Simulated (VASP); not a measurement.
A run of VASP 6.6.1:

Contents of INCAR:

```
  PREC = Accurate
  ENCUT = 520
  EDIFF = 1E-6
  ISMEAR = 0
  SIGMA = 0.1
  LREAL = F
  LASPH = T
  NELM = 100
  ALGO = Normal
  ISIF = 2
  LWAVE = F
  LCHARG = T
  GGA = PE
  LELF = T
  LVHAR = T
  NBANDS = 24
```

File KPOINTS:

```
regular mesh
0
Gamma
  6 6 6
```

File POSCAR:

```
YSi3Ir
1.0
   -2.0879211900      2.0879211900      4.8920245600
    2.0879211900     -2.0879211900      4.8920245600
    2.0879211900      2.0879211900     -4.8920245600
Y Si Ir
1 3 1
Direct
    0.9983398500      0.9983398500      0.0000000000
    0.4143220300      0.4143220300      0.0000000000
    0.2646662900      0.7646662900      0.5000000000
    0.7646662900      0.2646662900      0.5000000000
    0.6520065400      0.6520065400      0.0000000000
```

Potentials or basis: VASP PAW PBE potentials, release 64 (Y_sv, Si, Ir).

Command:

```console
$ cat potpaw_PBE.64/Y_sv/POTCAR potpaw_PBE.64/Si/POTCAR potpaw_PBE.64/Ir/POTCAR > POTCAR
$ mpirun -np 1 vasp_std > vasp.out
```

Hardware: 1 thread of Intel(R) Xeon(R) 6975P-C (Granite Rapids), on a shared host.

Estimate the wall time of this run.

Run time: 43 s on 1 thread of Intel(R) Xeon(R) 6975P-C (Granite Rapids), with other jobs on the host, peak memory 0.31 GiB. Counts: scf iterations 14, k points 30.
